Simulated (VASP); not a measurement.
# TlS (Pm-3m) in VASP: a series of runs

Runs on TlS. Level: r2SCAN. Tasks: single point.

All numbers are computed with VASP 6.6.1; they aren't measurements. Logs are shortened: lines on timing, memory, paths and dates and some standing lists are left out, and cuts for length are marked.

## 1. The cell of the first run

It takes space group Pm-3m (No. 221, cubic). The conventional cell has a = 3.596 Å, b = 3.596 Å, c = 3.596 Å, α = 90.00°, β = 90.00°, γ = 90.00°. Within 4.1 Å of Tl (site symmetry m-3m) lie 8 S at 3.11 Å and 6 Tl at 3.60 Å. Within 4.1 Å of S (site symmetry m-3m) lie 8 Tl at 3.11 Å and 6 S at 3.60 Å.

## 2. Single point, r2SCAN

Contents of POSCAR:

```
TlS
1.0
    3.5956350000      0.0000000000      0.0000000000
    0.0000000000      3.5956350000      0.0000000000
    0.0000000000      0.0000000000      3.5956350000
Tl S
1 1
Direct
    0.5000000000      0.5000000000      0.5000000000
    0.0000000000      0.0000000000      0.0000000000
```

Contents of INCAR.step1:

```
SYSTEM = TlS
PREC = Accurate
ENCUT = 550
ISMEAR = -1
SIGMA = 0.3
LREAL = .FALSE.
LASPH = .TRUE.
NELM = 120
NBANDS = 16
GGA = PE
ALGO = Normal
EDIFF = 1E-5
LWAVE = .TRUE.
LCHARG = .FALSE.
GGA_COMPAT = .FALSE.
```

Contents of INCAR.step2:

```
SYSTEM = TlS
PREC = Accurate
ENCUT = 550
EDIFF = 1E-6
ISMEAR = -1
SIGMA = 0.3
LREAL = .FALSE.
LASPH = .TRUE.
NELM = 120
ALGO = Normal
ISIF = 2
LWAVE = .FALSE.
LCHARG = .TRUE.
METAGGA = R2SCAN
LMIXTAU = .TRUE.
LELF = .TRUE.
LVHAR = .TRUE.
NBANDS = 16
ISTART = 1
GGA_COMPAT = .FALSE.
```

Contents of KPOINTS:

```
Automatic mesh
0
G
  5 5 5
  0 0 0
```

Potentials or basis: VASP PAW PBE potentials, release 64 (Tl_d, S).

Launch:

```sh
cat potpaw_PBE.64/Tl_d/POTCAR potpaw_PBE.64/S/POTCAR > POTCAR
cp INCAR.step1 INCAR
mpirun -np 1 vasp_std > vasp.out
cp INCAR.step2 INCAR
mpirun -np 1 vasp_std > vasp.out
```

OUTCAR:

```text
SYSTEM = TlS
   PREC = Accurate
   ENCUT = 550
   EDIFF = 1E-6
   ISMEAR = -1
   LREAL = .FALSE.
   LASPH = .TRUE.
   NELM = 120
   ISIF = 2
   METAGGA = R2SCAN
   ISTART = 1

 ion  position               nearest neighbor table
   1  0.500  0.500  0.500-   2 3.11   2 3.11   2 3.11   2 3.11   2 3.11   2 3.11   2 3.11   2 3.11

   2  0.000  0.000  0.000-   1 3.11   1 3.11   1 3.11   1 3.11   1 3.11   1 3.11   1 3.11   1 3.11

  LATTYP: Found a simple cubic cell.
 ALAT       =     3.5956350000

  Lattice vectors:

 A1 = (   3.5956350000,   0.0000000000,   0.0000000000)
 A2 = (   0.0000000000,   3.5956350000,   0.0000000000)
 A3 = (   0.0000000000,   0.0000000000,   3.5956350000)

Analysis of symmetry for initial positions (statically):
=====================================================================
 Subroutine PRICEL returns:
 Original cell was already a primitive cell.

 Routine SETGRP: Setting up the symmetry group for a
 simple cubic supercell.

 Subroutine GETGRP returns: Found 48 space group operations
 (whereof 48 operations were pure point group operations)
 out of a pool of 48 trial point group operations.

The static configuration has the point symmetry O_h .

Analysis of symmetry for dynamics (positions and initial velocities):
=====================================================================
 Subroutine PRICEL returns:
 Original cell was already a primitive cell.

 Routine SETGRP: Setting up the symmetry group for a
 simple cubic supercell.

 Subroutine GETGRP returns: Found 48 space group operations
 (whereof 48 operations were pure point group operations)
 out of a pool of 48 trial point group operations.

The dynamic configuration has the point symmetry O_h .

 Subroutine INISYM returns: Found 48 space group operations
 (whereof 48 operations are pure point group operations),
 and found     1 'primitive' translations

----------------------------------------------------------------------------------------

                                     Primitive cell

  volume of cell :      46.4865

  direct lattice vectors                    reciprocal lattice vectors
     3.595635000  0.000000000  0.000000000     0.278114992  0.000000000  0.000000000
     0.000000000  3.595635000  0.000000000     0.000000000  0.278114992  0.000000000
     0.000000000  0.000000000  3.595635000     0.000000000  0.000000000  0.278114992

  length of vectors
     3.595635000  3.595635000  3.595635000     0.278114992  0.278114992  0.278114992

  position of ions in fractional coordinates (direct lattice)
     0.500000000  0.500000000  0.500000000
     0.000000000  0.000000000  0.000000000

  ion indices of the primitive-cell ions
   primitive index   ion index
                 1           1
                 2           2

----------------------------------------------------------------------------------------

 KPOINTS: Automatic mesh

Automatic generation of k-mesh.
 Grid dimensions read from file:
 generate k-points for:    5    5    5

 Generating k-lattice:

  Cartesian coordinates                     Fractional coordinates (reciprocal lattice)
     0.055622998  0.000000000  0.000000000     0.200000000  0.000000000  0.000000000
     0.000000000  0.055622998  0.000000000     0.000000000  0.200000000  0.000000000
     0.000000000  0.000000000  0.055622998     0.000000000  0.000000000  0.200000000

  Length of vectors
     0.055622998  0.055622998  0.055622998

  Shift w.r.t. Gamma in fractional coordinates (k-lattice)
     0.000000000  0.000000000  0.000000000

 Subroutine IBZKPT returns following result:
 ===========================================

 Found     10 irreducible k-points:

 Following reciprocal coordinates:
            Coordinates               Weight
  0.000000  0.000000  0.000000      1.000000
  0.200000  0.000000  0.000000      6.000000
  0.400000  0.000000  0.000000      6.000000
  0.200000  0.200000  0.000000     12.000000
  0.400000  0.200000  0.000000     24.000000
  0.400000  0.400000  0.000000     12.000000
  0.200000  0.200000  0.200000      8.000000
  0.400000  0.200000  0.200000     24.000000
  0.400000  0.400000  0.200000     24.000000
  0.400000  0.400000  0.400000      8.000000
   k-points           NKPTS =     10   k-points in BZ     NKDIM =     10   number of bands    NBANDS=     16
   number of dos      NEDOS =    301   number of ions     NIONS =      2
   total plane-waves  NPLWV =  21952
   dimension x,y,z NGX =    28 NGY =   28 NGZ =   28
   dimension x,y,z NGXF=    56 NGYF=   56 NGZF=   56
   ions per type =               1   1
   NGX,Y,Z   is equivalent  to a cutoff of  12.95, 12.95, 12.95 a.u.
   NGXF,Y,Z  is equivalent  to a cutoff of  25.89, 25.89, 25.89 a.u.
 SYSTEM =  TlS
   PREC   = accura    normal or accurate (medium, high low for compatibility)
   ISTART =      1    job   : 0-new  1-cont  2-samecut
   ICHARG =      0    charge: 1-file 2-atom 10-const
   ISPIN  =      1    spin polarized calculation?
   LNONCOLLINEAR =      F non collinear calculations
   LSORBIT =      F    spin-orbit coupling
   LASPH  =      T    aspherical Exc in radial PAW
   ENCUT  =  550.0 eV  40.42 Ry    6.36 a.u.   6.88  6.88  6.88*2*pi/ulx,y,z
   NELM   =    120;   NELMIN=  2; NELMDL=  0     # of ELM steps
   EDIFF  = 0.1E-05   stopping-criterion for ELM
   LREAL  =      F    real-space projection
   EDIFFG = 0.1E-04   stopping-criterion for IOM
   NSW    =      0    number of steps for IOM
   IBRION =     -1    ionic relax: 0-MD 1-quasi-New 2-CG
   NFREE  =      0    steps in history (QN), initial steepest desc. (CG)
   ISIF   =      2    stress and relaxation
   ISYM   =      2    0-nonsym 1-usesym 2-fastsym
   POTIM  = 0.5000    time-step for ionic-motion
   TEBEG  =    0.0;   TEEND  =   0.0 temperature during run
   PSTRESS=    0.0 pullay stress
   NELECT =      19.0000    total number of electrons
   NUPDOWN=      -1.0000    fix difference up-down
   EMIN   =  10.00;   EMAX   =-10.00  energy-range for DOS
   EFERMI =   0.00;   METHOD = LEGACY
   ISMEAR =    -1;   SIGMA  =   0.30  broadening in eV -4-tet -1-fermi 0-gaus
   EFERMI_NEDOS =   21; number of points for ismear=-14 and -15
   IALGO  =     38    algorithm
   IMIX   =      4    mixing-type and parameters
     AMIX     =   0.40;   BMIX     =  1.00
     AMIX_MAG =   1.60;   BMIX_MAG =  1.00
  volume/ion in A,a.u.               =      23.24       156.85
  Fermi-wavevector in a.u.,A,eV,Ry     =   1.214928  2.295880 20.082870  1.476049
  Thomas-Fermi vector in A             =   2.350331
   LORBIT       =      0    0 simple, 1 ext, 2 COOP (PROOUT), +10 PAW based schemes
   METAGGA = R2SCAN    functional components
   LHFCALC =     F    Hartree Fock is set to
   AEXX    =    0.0000 exact exchange contribution
   IVDW    =     0    specifies the selected vdW correction
   LEPSILON=     F    determine dielectric tensor
   LRPA    =     F    only Hartree local field effects (RPA)
 non-spin polarized calculation
  energy-cutoff  :      550.00
  volume of cell :       46.49
 maximum number of plane-waves:      1374
 NGX is ok and might be reduce to    28
   NGX = 13   NGY = 13   NGZ = 13

 number of electron      18.9999995 magnetization

 Free energy of the ion-electron system (eV)
  ---------------------------------------------------
  ext. energy  EPLUGINS =         0.00000000
  ---------------------------------------------------
  free energy    TOTEN  =       -61.40593765 eV

  energy without entropy =      -61.03471953  energy(sigma->0) =      -61.22032859

 E-fermi :   5.3220     XC(G=0): -10.8046

 val. band max:        5.1613940326   @ k =   0.4000   0.2000   0.2000
 cond. band min:       5.5529037991   @ k =   0.4000   0.2000   0.0000
 fundamental gap:      0.3915097665
 Fermi energy:         5.3220102421

 k-point     1 :       0.0000    0.0000    0.0000
  band No.  band energies     occupation
      1      -8.0953      2.00000
      2      -5.9667      2.00000
      3      -5.9667      2.00000
      4      -5.5556      2.00000
      5      -5.5556      2.00000
      6      -5.5556      2.00000
[... 8 lines left out ...]
     15      14.8861      0.00000
     16      19.6124      0.00000

 k-point     2 :       0.2000    0.0000    0.0000
  band No.  band energies     occupation
      1      -7.8168      2.00000
      2      -5.9558      2.00000
      3      -5.8684      2.00000
      4      -5.6109      2.00000
      5      -5.6109      2.00000
      6      -5.5501      2.00000
[... 8 lines left out ...]
     15      15.3677      0.00000
     16      19.5094      0.00000

 k-point     3 :       0.4000    0.0000    0.0000
  band No.  band energies     occupation
      1      -7.2492      2.00000
      2      -5.9382      2.00000
      3      -5.7330      2.00000
      4      -5.6977      2.00000
      5      -5.6977      2.00000
      6      -5.5411      2.00000
[... 8 lines left out ...]
     15      17.8488      0.00000
     16      19.2786      0.00000

 k-point     4 :       0.2000    0.2000    0.0000
  band No.  band energies     occupation
      1      -7.6074      2.00000
      2      -5.9063      2.00000
      3      -5.8018      2.00000
      4      -5.6095      2.00000
      5      -5.6039      2.00000
      6      -5.5933      2.00000
[... 8 lines left out ...]
     15      16.4029      0.00000
     16      17.9198      0.00000

 k-point     5 :       0.4000    0.2000    0.0000
  band No.  band energies     occupation
      1      -7.2470      2.00000
      2      -5.8768      2.00000
      3      -5.6826      2.00000
      4      -5.6572      2.00000
      5      -5.5858      2.00000
      6      -5.4948      2.00000
[... 8 lines left out ...]
     15      17.8737      0.00000
     16      19.1890      0.00000

 k-point     6 :       0.4000    0.4000    0.0000
  band No.  band energies     occupation
      1      -7.2594      2.00000
      2      -5.8222      2.00000
      3      -5.6604      2.00000
      4      -5.6544      2.00000
      5      -5.4863      2.00000
      6      -5.0733      2.00000
[... 8 lines left out ...]
     15      16.7284      0.00000
     16      18.1441      0.00000

 k-point     7 :       0.2000    0.2000    0.2000
  band No.  band energies     occupation
      1      -7.4386      2.00000
      2      -5.7940      2.00000
      3      -5.7940      2.00000
      4      -5.6579      2.00000
      5      -5.6579      2.00000
      6      -5.5024      2.00000
[... 8 lines left out ...]
     15      15.2313      0.00000
     16      19.2850      0.00000

 k-point     8 :       0.4000    0.2000    0.2000
  band No.  band energies     occupation
      1      -7.1659      2.00000
      2      -5.7823      2.00000
      3      -5.7573      2.00000
      4      -5.6639      2.00000
      5      -5.6058      2.00000
      6      -5.3335      2.00000
[... 8 lines left out ...]
     15      16.9314      0.00000
     16      17.7291      0.00000

 k-point     9 :       0.4000    0.4000    0.2000
  band No.  band energies     occupation
      1      -7.0611      2.00000
      2      -5.7672      2.00000
      3      -5.7447      2.00000
      4      -5.6873      2.00000
      5      -5.4807      2.00000
      6      -5.1457      2.00000
[... 8 lines left out ...]
     15      17.9781      0.00000
     16      18.2582      0.00000

 k-point    10 :       0.4000    0.4000    0.4000
  band No.  band energies     occupation
      1      -6.6451      2.00000
      2      -5.8796      2.00000
      3      -5.8796      2.00000
      4      -5.4740      2.00000
      5      -5.4740      2.00000
      6      -5.4139      2.00000
[... 8 lines left out ...]
     15      19.5758      0.00000
     16      19.5758      0.00000

------------------------ aborting loop because EDIFF is reached ----------------------------------------

  FORCE on cell =-STRESS in cart. coord.  units (eV):
  Direction    XX          YY          ZZ          XY          YZ          ZX
  --------------------------------------------------------------------------------------
  -------------------------------------------------------------------------------------
  Total        0.2054436      0.2054436      0.2054436      0.0000000     -0.0000000      0.0000000
  in kB        7.0807037      7.0807037      7.0807037      0.0000000     -0.0000000      0.0000000
  external PRESSURE =       7.0807037 kB  Pullay stress =       0.0000000 kB

 VOLUME and BASIS-vectors are now :
 -----------------------------------------------------------------------------
  energy-cutoff  :      550.00
  volume of cell :       46.49
      direct lattice vectors                 reciprocal lattice vectors
     3.595635000  0.000000000  0.000000000     0.278114992  0.000000000  0.000000000
     0.000000000  3.595635000  0.000000000     0.000000000  0.278114992  0.000000000
     0.000000000  0.000000000  3.595635000     0.000000000  0.000000000  0.278114992

 POSITION                                       TOTAL-FORCE (eV/Angst)
 -----------------------------------------------------------------------------------
      1.79782      1.79782      1.79782         0.000000      0.000000      0.000000
      0.00000      0.00000      0.00000         0.000000      0.000000      0.000000
 -----------------------------------------------------------------------------------
    total drift:                                0.000000      0.000000      0.000000

  FREE ENERGIE OF THE ION-ELECTRON SYSTEM (eV)
  ---------------------------------------------------
  free  energy   TOTEN  =       -61.4059376463 eV

  energy  without entropy=      -61.0347195273  energy(sigma->0) =      -61.22032859
```

Run time: 17 s. Hardware: 1 thread of Intel Xeon 6975P-C (Granite Rapids), shared host; peak memory 0.15 GiB.

What came out:

```
Free energy            : -61.4059 eV
Pressure               : 0.7 GPa
Band gap on the k mesh : zero (an odd number of electrons rules out a gap without spin polarisation)
```

Caveat: so wide a smearing shifts energies and pressures; the PAW data sets were made with another functional, which shifts forces and pressure a little; spin-orbit coupling is left out, which moves the levels of the heavy elements.

[end of part 1 of 2]
